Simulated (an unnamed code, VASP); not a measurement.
# EuO in two plane-wave programs, part 2 of 3

One calculation is typed for both programs; each brings its own data sets and cutoff. How far apart do they land?  The cell comes out of the VASP series on this material, whose earlier steps may have relaxed, scaled or displaced it; both programs get it as it stands.

VASP 6.6.1 and the unnamed code.

So far: Set-up; VASP: band structure, PBEsol, DFT+U.

## Step 3: unnamed code: band structure, PBEsol, DFT+U

Level of this step: the unnamed code beside VASP: Kohn-Sham DFT, plane waves, PBEsol, DFT+U (unnamed code).

The unnamed code runs on its default PAW (the set named soft_2) files.

The same cell, functional, mesh and smearing now go to the unnamed code, which takes its cutoff from its data sets.

The input, input.yaml:

```yaml
crystal:
  lattice:
    - [0.0, 2.5359563305, 2.5359563305]
    - [2.5359563305, 0.0, 2.5359563305]
    - [2.5359563305, 2.5359563305, 0.0]
  atoms:
    - { symbol: Eu, position: [0.0, 0.0, 0.0], spin: 6.728 }
    - { symbol: O, position: [0.5, 0.5, 0.5], spin: -0.104 }
hamiltonian:
  xc: pbesol
  pseudopotentials: { kind: paw }
  hubbard: { sites: [{ species: Eu, l: f, u_eff: 6.0 }] }
magnetization:
  spin_polarized: true
kpoints:
  mp_grid: { grid: [8, 8, 8] }
  band_path:
    path:
      - [0.0, 0.0, 0.0]
      - [0.16667, 0.0, 0.16667]
      - [0.33333, 0.0, 0.33333]
      - [0.5, 0.0, 0.5]
      - [0.5, 0.08333, 0.58333]
      - [0.5, 0.18333, 0.68333]
      - [0.5, 0.25, 0.75]
      - [0.45, 0.3, 0.75]
      - [0.40833, 0.34167, 0.75]
      - [0.35, 0.35, 0.7]
      - [0.225, 0.225, 0.45]
      - [0.075, 0.075, 0.15]
      - [0.03333, 0.03333, 0.03333]
      - [0.23333, 0.23333, 0.23333]
      - [0.4, 0.4, 0.4]
      - [0.51667, 0.46667, 0.51667]
      - [0.55833, 0.38333, 0.55833]
      - [0.60833, 0.28333, 0.60833]
      - [0.60833, 0.25, 0.64167]
      - [0.55833, 0.25, 0.69167]
      - [0.51667, 0.25, 0.73333]
      - [0.5, 0.3, 0.7]
      - [0.5, 0.38333, 0.61667]
      - [0.5, 0.48333, 0.51667]
      - [0.475, 0.475, 0.55]
      - [0.425, 0.425, 0.65]
      - [0.38333, 0.38333, 0.73333]
      - [0.59167, 0.18333, 0.59167]
      - [0.55, 0.1, 0.55]
      - [0.5, 0.0, 0.5]
    npoints: 1
scf:
  occupations: { method: gaussian, width: 0.05 }
  n_extra_bands: 12
output:
  forces: true
  stress: true
  eigenvalues: true
  write_density: true
  write_potential: true
  elf: true
  volumetric_format: npy
```

Run with:

```sh
> dft run input.yaml --threads 2 --pin off --max-ram 4608MiB --backend cpu --events-out ev --progress --plain --runs-dir out
```

Numbers of over 12 decimals in the logs are rounded to 6 here.

What it wrote:

```text
Eu: projections on atomic orbitals take those of the free atom [Kr 4d10] 4f7 5s2 5p6 5d0 6s2, of charge +0.00 (hamiltonian.pseudopotentials.projection_atoms); the dataset's partial waves leave at most 1.0e-3 of an orbital's norm unspanned inside its sphere
O: projections on atomic orbitals take those of the free atom [He] 2s2 2p4, of charge +0.00 (hamiltonian.pseudopotentials.projection_atoms); the dataset's partial waves leave at most 1.9e-8 of an orbital's norm unspanned inside its sphere
scf.n_extra_bands = 12 over 12 filled bands (N_el = 23.0): the run solves 24 bands
Engine: dft, aarch64-unknown-linux-gnu
Pseudopotentials: kind: paw
Pseudopotential: Eu, paw, valence charge 17, recommended cutoff 420 eV (normal), Eu.paw
Pseudopotential: O, paw, valence charge 6, recommended cutoff 420 eV (normal), O.paw
Functional definition: PBEsol
  exchange = pbesol_x
  correlation = pbesol_c
Crystal: 2 atoms, lattice volume = 32.618 Å³
Basis set: ecut = 420 eV, 609 PW (Γ), exchange–correlation on 48×48×48 points (8 copies of the dense FFT grid, shifted against one another)
Bands: 24, of which v1, the nominal top of the filled ones, is band 12 counted from 1 (11 counted from 0)
Symmetry: 48 space group operations
Space group: Fm-3m (ITA 225), of the structure as read, at distance tolerance 3.2e-5 Å
Magnetic group: BNS 225.116 (UNI 1618), of the structure as read, at distance tolerance 3.2e-5 Å
k-points: 29 of 512
Non-local potential: Eu, projectors of the file, l = 0: 3, l = 1: 2, l = 2: 2, l = 3: 3
Non-local potential: O, projectors of the file, l = 0: 2, l = 1: 2, l = 2: 1
PAW form: soft (Blöchl's): semilocal exchange-correlation on the pseudo side does not see the compensation charge
PAW frozen core: Eu, regenerated for the run's functional, and the local potential with it (the file was generated under x = pbe(κ = 0.804, μ = 0.219515), c = pbe(β = 0.066725))
PAW frozen core: O, regenerated for the run's functional, and the local potential with it (the file was generated under x = pbe(κ = 0.804, μ = 0.219515), c = pbe(β = 0.066725))
PAW one-centre angular grid: Eu, 590 points (default); XC on 64 Gauss nodes
PAW one-centre angular grid: O, 110 points (default); XC on 64 Gauss nodes
Initial density: superposition of atomic densities (chi_scale 0.1, normalization cell)
Starting moments: Σ|m| = 0.104 μB on 1 of 2 sites
Initial wavefunctions: pseudopotential atomic-orbital guess
Functional: x = pbesol(κ = 0.804, μ = 0.123457), c = pbesol(β = 0.046)
SCF iter   1: F=—  HF=-9227.447124 eV  |F-HF|=—  |Δ(HF+E_count)|=         —  Δρ=7.48e-2 (↑7.48e-2 ↓6.45e-2)  dr2=5.12e0  dr2_m=4.07e-1  M=6.988 μB ∫|m|=7.079 μB  β_m=0.30  ethr=3.10e-3  ⟨swp⟩=5.7  Hψ=6197  notcnv=0  defer=27
preconditioner: auto → none  [insulator: Δε(μ)=0.303 eV  Ē_g=18.279 eV  σ=0.050 eV  W_gap=0.91  n_scr=14 (ndim 8)  ℏωp=29.8 eV  f_vac=0.000  D(μ)=0.15/eV (n_scr^D=0)  ε∞_Penn≈3.7]
SCF iter   2: F=—  HF=-9226.935168 eV  |F-HF|=—  |Δ(HF+E_count)|=   5.12e-1  Δρ=3.94e-2 (↑3.94e-2 ↓3.20e-2)  dr2=4.52e-1  dr2_m=1.94e-1  M=6.988 μB ∫|m|=7.164 μB  β_m=0.31  ethr=3.10e-3  ⟨swp⟩=2.6  Hψ=3223  notcnv=0
SCF iter   3: F=—  HF=-9227.342268 eV  |F-HF|=—  |Δ(HF+E_count)|=   4.07e-1  Δρ=2.26e-2 (↑2.26e-2 ↓1.84e-2)  dr2=1.33e-1  dr2_m=8.98e-2  M=6.989 μB ∫|m|=7.164 μB  β_m=0.46  ethr=1.97e-3  ⟨swp⟩=3.2  Hψ=2700  notcnv=0
SCF iter   4: F=—  HF=-9227.851342 eV  |F-HF|=—  |Δ(HF+E_count)|=   5.09e-1  Δρ=1.85e-2 (↑1.85e-2 ↓4.48e-3)  dr2=9.82e-2  dr2_m=2.62e-2  M=7.000 μB ∫|m|=7.217 μB  β_m=0.41  ethr=5.76e-4  ⟨swp⟩=3.3  Hψ=2686  notcnv=0
SCF iter   5: F=—  HF=-9227.959279 eV  |F-HF|=—  |Δ(HF+E_count)|=   1.08e-1  Δρ=8.95e-3 (↑8.95e-3 ↓2.56e-3)  dr2=1.44e-2  dr2_m=8.47e-3  M=7.000 μB ∫|m|=7.227 μB  β_m=0.71  ethr=4.27e-4  ⟨swp⟩=2.9  Hψ=2949  notcnv=0
SCF iter   6: F=—  HF=-9227.995161 eV  |F-HF|=—  |Δ(HF+E_count)|=   3.59e-2  Δρ=3.17e-3 (↑3.17e-3 ↓5.78e-4)  dr2=5.27e-3  dr2_m=6.67e-4  M=7.000 μB ∫|m|=7.212 μB  β_m=0.85  ethr=6.25e-5  ⟨swp⟩=3.0  Hψ=3616  notcnv=0
SCF iter   7: F=—  HF=-9227.997258 eV  |F-HF|=—  |Δ(HF+E_count)|=   2.10e-3  Δρ=1.23e-3 (↑1.23e-3 ↓1.62e-4)  dr2=3.61e-4  dr2_m=1.30e-4  M=7.000 μB ∫|m|=7.211 μB  β_m=0.87  ethr=2.29e-5  ⟨swp⟩=2.2  Hψ=2629  notcnv=0
SCF iter   8: F=—  HF=-9227.997957 eV  |F-HF|=—  |Δ(HF+E_count)|=   6.98e-4  Δρ=5.77e-4 (↑5.77e-4 ↓5.01e-5)  dr2=9.18e-5  dr2_m=2.53e-5  M=7.000 μB ∫|m|=7.212 μB  β_m=0.94  ethr=1.57e-6  ⟨swp⟩=2.0  Hψ=2382  notcnv=0
Initial density: handed on by an earlier stage of this run
Starting moments: Σ|m| = 0.104 μB on 1 of 2 sites; this step starts from the density that it was given
iter 1 solved again at ethr=8.40e-7 eV; its pass at ethr=4.35e-6 eV (dr2=1.93e-4 eV) is discarded
SCF iter   1: F=—  HF=-9227.998053 eV  |F-HF|=—  |Δ(HF+E_count)|=         —  Δρ=1.06e-3 (↑1.06e-3 ↓6.33e-5)  dr2=2.99e-4  dr2_m=8.51e-5  M=7.000 μB ∫|m|=7.212 μB  ethr=8.40e-7  ⟨swp⟩=2.2  Hψ=10363  notcnv=0
iteration 1: the SCF starts in the orbital order of the open f shells that the search before it chose, by its bands or by converging an SCF in each of two, with that order's moments; no other order was found more than 0.2 meV higher (one found slightly lower counts as degenerate)
preconditioner: auto → Kerker (q_TF=auto, 2.574 Å⁻¹)  [metal: Δε(μ)=0.026 eV  Ē_g=17.450 eV  σ=0.050 eV  W_gap=0.27  n_scr=14 (ndim 8)  ℏωp=29.8 eV  f_vac=0.000  D(μ)=0.12/eV (n_scr^D=0)]
spin=Collinear: Kerker preconditioning applied to the charge; magnetization (m = ρ↑ − ρ↓) channel mixes plain (no charge-response kernel on spin).
SCF iter   2: F=—  HF=-9227.998468 eV  |F-HF|=—  |Δ(HF+E_count)|=   4.16e-4  Δρ=1.71e-3 (↑1.71e-3 ↓3.29e-4)  dr2=1.11e-3  dr2_m=1.60e-4  M=7.000 μB ∫|m|=7.213 μB  β_m=0.30  ethr=8.40e-7  ⟨swp⟩=2.1  Hψ=2761  notcnv=0
SCF iter   3: F=—  HF=-9227.998091 eV  |F-HF|=—  |Δ(HF+E_count)|=   3.77e-4  Δρ=3.10e-4 (↑3.10e-4 ↓2.03e-4)  dr2=9.32e-5  dr2_m=1.20e-6  M=7.000 μB ∫|m|=7.213 μB  β_m=0.33  ethr=8.40e-7  ⟨swp⟩=2.0  Hψ=2507  notcnv=0
SCF iter   4: F=—  HF=-9227.998071 eV  |F-HF|=—  |Δ(HF+E_count)|=   2.05e-5  Δρ=1.37e-4 (↑7.81e-5 ↓1.37e-4)  dr2=1.25e-5  dr2_m=1.48e-6  M=7.000 μB ∫|m|=7.213 μB  β_m=0.66  ethr=4.05e-7  ⟨swp⟩=1.6  Hψ=1592  notcnv=0
SCF iter   5: F=—  HF=-9227.998069 eV  |F-HF|=—  |Δ(HF+E_count)|=   1.82e-6  Δρ=8.48e-5 (↑8.48e-5 ↓2.54e-5)  dr2=1.13e-6  dr2_m=6.06e-7  M=7.000 μB ∫|m|=7.213 μB  β_m=0.83  ethr=5.42e-8  ⟨swp⟩=2.4  Hψ=1973  notcnv=0
SCF iter   6: F=-9227.998069 eV  HF=-9227.998069 eV  |F-HF|=5.74e-8  |Δ(HF+E_count)|=   6.48e-7  Δρ=1.31e-5 (↑6.73e-6 ↓1.31e-5)  dr2=7.55e-8  dr2_m=3.98e-9  M=7.000 μB ∫|m|=7.213 μB  ethr=4.35e-10  ⟨swp⟩=7.4  Hψ=8454  notcnv=0
SCF 1 converged in 6 iterations: F = -9227.998069 eV  dr2 = 7.55e-8
  greatest PAW one-centre occupation: 1.000 electrons in one spin orbital (limit 2), on the Eu atom at site 0 (counted from 0), in its partial waves of l = 0
NSCF: frozen V_eff on 30 k-points
SCF converged after 14 iterations (8 of them in the search for the orbital order of the open f shells)
Magnetization: 7.0000 μB (15.0000 up, 8.0000 down)
Absolute magnetization: 7.2133 μB (∫|ρ↑−ρ↓|, with the PAW one-centre terms)
Spin contamination: 0.0155 ħ² per cell (⟨S²⟩ above its minimum at these occupations)
Per-site moments (μB) at R_I (Å): [(6.723936, 1.046082), (-0.091539, 1.046082)]
Free energy (F): -9227.998069 eV
Harris-Foulkes:  -9227.998069 eV  (|F-HF|=5.74e-8)
Internal energy: -9227.997942 eV  (E = F + TS)
E sigma→0 (E₀):  -9227.998006 eV
Entropy (-TS):   -0.000127 eV (-0.063 meV/atom)
Fermi energy:    13.241386 eV
--- Per-component energies (eV) ---
  E_band       = 65.057615
  E_kinetic    = 529.044921
  E_local      = -1915.029251  (includes V_loc(G=0)·N_el)
  E_nonlocal   = 528.152445
  E_hartree    = 752.008728
  E_xc         = -250.469116
  E_vxc        = -298.132850  (∫ρ·V_xc dr)
  E_hubbard    = 0.275370  (on-site DFT+U / exact-exchange correction)
  E_vhub       = -20.304046  (the Hubbard potential's part of the band-sum identity)
  E_paw        = -6441.792164  (= ΣΔE_a)
  E_vpaw       = -262.687426  (= ΣTr[D̂ρ^β])
  E_aug_tail   = 0.002429  (compensation charges beyond the density's cutoff)
  E_ewald      = -2430.813423
  E_core_change = 0.622119  (= ΣΔE_core)
  E_smearing   = -0.000127  (= −TS)
  E_closure    = 0.000000  (closes the sum)
  Σ components = -9227.998069   (vs F -9227.998069, Δ=0.00e0)
--- Forces (eV/Å), atoms counted from 1 ---
  atom   1  Eu    -0.00000000     0.00000000    -0.00000000
  atom   2  O      0.00000000    -0.00000000     0.00000000
  max |Σ_I F_I| component: 3.81e-29 eV/Å
--- Stress (GPa, compression-positive) ---
        0.646601       0.000000      -0.000000
        0.000000       0.646601       0.000000
        0.000000      -0.000000       0.646601
  P = ⅓ Tr σ = 0.6466 GPa (6.466 kbar)
--- Band table (eV; the first three rows and the last of 58) ---
  k-point 0 ↑: bands = [... 8 lower, 11.9343, 12.4554, 12.4554, 12.4554, 13.2691, 13.2691, 13.2691, 14.4462, ... 8 higher]
  k-point 1 ↑: bands = [... 8 lower, 11.9572, 12.3973, 12.3973, 12.4569, 12.9914, 13.0692, 13.0692, 15.2699, ... 8 higher]
  k-point 2 ↑: bands = [... 8 lower, 12.0203, 12.2810, 12.2810, 12.4607, 12.6631, 12.7235, 12.7235, 16.5195, ... 8 higher]
  k-point 28 ↓: bands = [... 8 lower, 17.1184, 17.1184, 20.2355, 22.6168, 22.6737, 22.6737, 23.0096, 23.0373, ... 8 higher]
Occupation matrices written to <dir>
```

Run time: 6.8 s. Hardware: 2 threads of Arm Neoverse V2, shared host; peak memory 0.38 GiB; 11 s of CPU time.

Reading the cycles: dr2 is the Hartree energy of the density residual (eV), the measure of convergence; HF is the Harris–Foulkes estimate of the energy, which meets the free energy F at convergence.

## Step 4: Comparison

Known differences besides the PAW data sets themselves: U acts on the PAW sphere in VASP and on atomic orbitals in the unnamed code, so only states and trends compare; the cutoff is 420 eV in the unnamed code and 520 eV in VASP; the unnamed code makes its cores anew for this functional, VASP keeps those of its PBE data sets; site moments are counted in spheres of each program's own size. Total energies have different zeros and are not compared.

Compared:

```
          quantity  unnamed  VASP  difference
    pressure (GPa)    0.65  -0.10       +0.75
 total moment (μB)    7.00   7.00        0.00
moment on Eu1 (μB)    6.72   6.73        0.00
 moment on O2 (μB)   -0.09  -0.10       +0.01
```

The unnamed code's pressure holds a Pulay correction of 0.50 GPa; VASP's holds none.

## Step 5: unnamed code: single point, PBEsol, DFT+U

A single point gives forces, pressure and levels at one fixed geometry, so differences don't come from the geometry; what else differs is listed under the comparison. The cell compared in this pair holds 30.66 Å³, against 32.62 Å³ for the pair before.

The cell is a member of a volume series, scaled by 0.94 from a relaxed one, so a pressure remains.

input.yaml, the sections that differ from step 3:

```yaml
crystal:
  lattice:
    - [0.0, 2.4841875937, 2.4841875937]
    - [2.4841875937, 0.0, 2.4841875937]
    - [2.4841875937, 2.4841875937, 0.0]
  atoms:
    - { symbol: Eu, position: [0.0, 0.0, 0.0], spin: 6.728 }
    - { symbol: O, position: [0.5, 0.5, 0.5], spin: -0.104 }
kpoints:
  mp_grid: { grid: [8, 8, 8] }
scf:
  occupations: { method: gaussian, width: 0.05 }
  n_extra_bands: 9
output:
  forces: true
  stress: true
  eigenvalues: true
# hamiltonian, magnetization: as in step 3
```

What it wrote:

```text
[...]
Crystal: 2 atoms, lattice volume = 30.661 Å³
Basis set: ecut = 420 eV, 609 PW (Γ), exchange–correlation on 48×48×48 points (8 copies of the dense FFT grid, shifted against one another)
Bands: 22, of which v1, the nominal top of the filled ones, is band 12 counted from 1 (11 counted from 0)
Symmetry: 48 space group operations
[...]
k-point 1 ↑: bands = [... 8 lower, 12.9807, 13.4770, 13.4770, 13.5463, 14.1290, 14.1995, 14.1995, 16.6363, ... 5 higher]
  k-point 2 ↑: bands = [... 8 lower, 13.0487, 13.3451, 13.3451, 13.5505, 13.7739, 13.8265, 13.8265, 17.6089, ... 5 higher]
  k-point 28 ↓: bands = [... 8 lower, 18.1843, 18.1843, 21.6555, 23.7278, 23.7278, 23.7589, 24.0767, 24.1085, ... 5 higher]
Occupation matrices written to <dir>
[key lines of the parts left out:]
SCF converged after 16 iterations (10 of them in the search for the orbital order of the open f shells)
Magnetization: 7.0000 μB (15.0000 up, 8.0000 down)
Free energy (F): -9227.949092 eV
Fermi energy:    14.362663 eV
P = ⅓ Tr σ = 7.7988 GPa (77.988 kbar)
```

Wall time 6 s (2 threads); peak memory 0.37 GiB; 9.9 s of CPU time.

The run ends at a pressure of 7.80 GPa.

## Step 6: VASP: single point, PBEsol, DFT+U

The same cell, functional, mesh and smearing now go to VASP, with its own data sets and cutoff.

The input, INCAR:

```
SYSTEM = EuO
PREC = Accurate
ENCUT = 520
EDIFF = 1E-06
NELM = 150
ISMEAR = 0
SIGMA = 0.05
LREAL = .FALSE.
ALGO = Normal
GGA = PS
NBANDS = 22
ISPIN = 2
MAGMOM = 6.728 -0.104
LDAU = .TRUE.
LDAUTYPE = 2
LDAUL = 3 -1
LDAUU = 6 0
LDAUJ = 0 0
LDAUPRINT = 1
LASPH = .TRUE.
LMAXMIX = 6
AMIX = 0.2
BMIX = 1E-04
AMIX_MAG = 0.8
BMIX_MAG = 1E-04
LORBIT = 11
LWAVE = .FALSE.
LCHARG = .FALSE.
KPAR = 4
ISIF = 2
```

The input, POSCAR:

```
EuO
1.0
    0.0000000000      2.4841875937      2.4841875937
    2.4841875937      0.0000000000      2.4841875937
    2.4841875937      2.4841875937      0.0000000000
Eu O
1 1
Direct
    0.0000000000      0.0000000000      0.0000000000
    0.5000000000      0.5000000000      0.5000000000
```

The input, KPOINTS:

```
Automatic mesh
0
Gamma
8 8 8
0 0 0
```

Potentials, in the order of the species: Eu and O (PBE family, release 64).

Run with:

```sh
> mpirun -np 4 vasp_std
```

What it wrote:

```text
[banner, memory and clock lines left out]
running    4 mpi-ranks, on    1 nodes
[...]
[... a notice as in an earlier step ...]

 LDA part: xc-table for (Slater+PW92), standard interpolation
 POSCAR, INCAR and KPOINTS ok, starting setup
[...]
entering main loop
       N       E                     dE             d eps       ncg     rms          rms(c)
DAV:   1     0.150233803137E+03    0.15023E+03   -0.86968E+03  3482   0.484E+03
DAV:   2     0.242166036111E+01   -0.14781E+03   -0.12668E+03  3436   0.434E+02
DAV:   3    -0.145625253628E+02   -0.16984E+02   -0.16604E+02  3638   0.117E+02
DAV:   4    -0.168000635762E+02   -0.22375E+01   -0.22150E+01  4834   0.260E+01
[...]
DAV:  16    -0.217229902895E+02    0.13983E-05   -0.63750E-06  3878   0.361E-02    0.208E-01
DAV:  17    -0.217229892544E+02    0.10351E-05   -0.50909E-06  3628   0.469E-02    0.122E-01
DAV:  18    -0.217229891614E+02    0.93070E-07   -0.38341E-07  1782   0.112E-02
   1 F= -.21722989E+02 E0= -.21722742E+02  d E =-.494366E-03  mag=     7.0000
```

Hardware: 4 MPI ranks of Intel Xeon Platinum 8259CL at 2.50GHz (Skylake/Cascade Lake), shared host.

From OUTCAR (step 6):

```text
  Total        1.3281515      1.3281515      1.3281515      0.0000000      0.0000000      0.0000000
  in kB       69.4024885     69.4024885     69.4024885      0.0000000      0.0000000      0.0000000
  external PRESSURE =      69.4024885 kB  Pullay stress =       0.0000000 kB

 POSITION                                       TOTAL-FORCE (eV/Angst)
 -----------------------------------------------------------------------------------
      0.00000      0.00000      0.00000         0.000000     -0.000000     -0.000000
      2.48419      2.48419      2.48419         0.000000      0.000000      0.000000
 -----------------------------------------------------------------------------------
    total drift:                                0.000000      0.000000      0.000000

  FREE ENERGIE OF THE ION-ELECTRON SYSTEM (eV)
  ---------------------------------------------------
  free  energy   TOTEN  =       -21.7229891614 eV

  energy  without entropy=      -21.7224947949  energy(sigma->0) =      -21.72274198

 magnetization (x)
# of ion       s       p       d       f       tot
--------------------------------------------------
    1       -0.010  -0.097   0.102   6.728   6.722
    2       -0.006  -0.105   0.000   0.000  -0.111
--------------------------------------------------
tot         -0.017  -0.202   0.102   6.728   6.611

[... 3 further parts left out ...]
[key lines of the parts left out:]
E-fermi :   4.2242
```

The run ends at a pressure of 6.94 GPa.

## Step 7: Side by side

Both answers:

```
          quantity  unnamed  VASP  difference
    pressure (GPa)    7.80   6.94       +0.86
 total moment (μB)    7.00   7.00        0.00
moment on Eu1 (μB)    6.69   6.72       -0.03
 moment on O2 (μB)   -0.09  -0.11       +0.02
```

The unnamed code's pressure holds a Pulay correction of 0.52 GPa; VASP's holds none.

(Continued in part 3 of 3.)

[Lines on the potential files, build, host, timing and source positions are cut from VASP's logs without a mark.]

[Logs are printed without paths, hosts, clocks, repeated set-up lines and the standing remarks that a program may print on its own settings, such as how far it seeks lower states.]

[Hosts, paths, dates, database ids (printed as entryN), source tags and the programs' standing remarks are cut or masked in the printed files.]
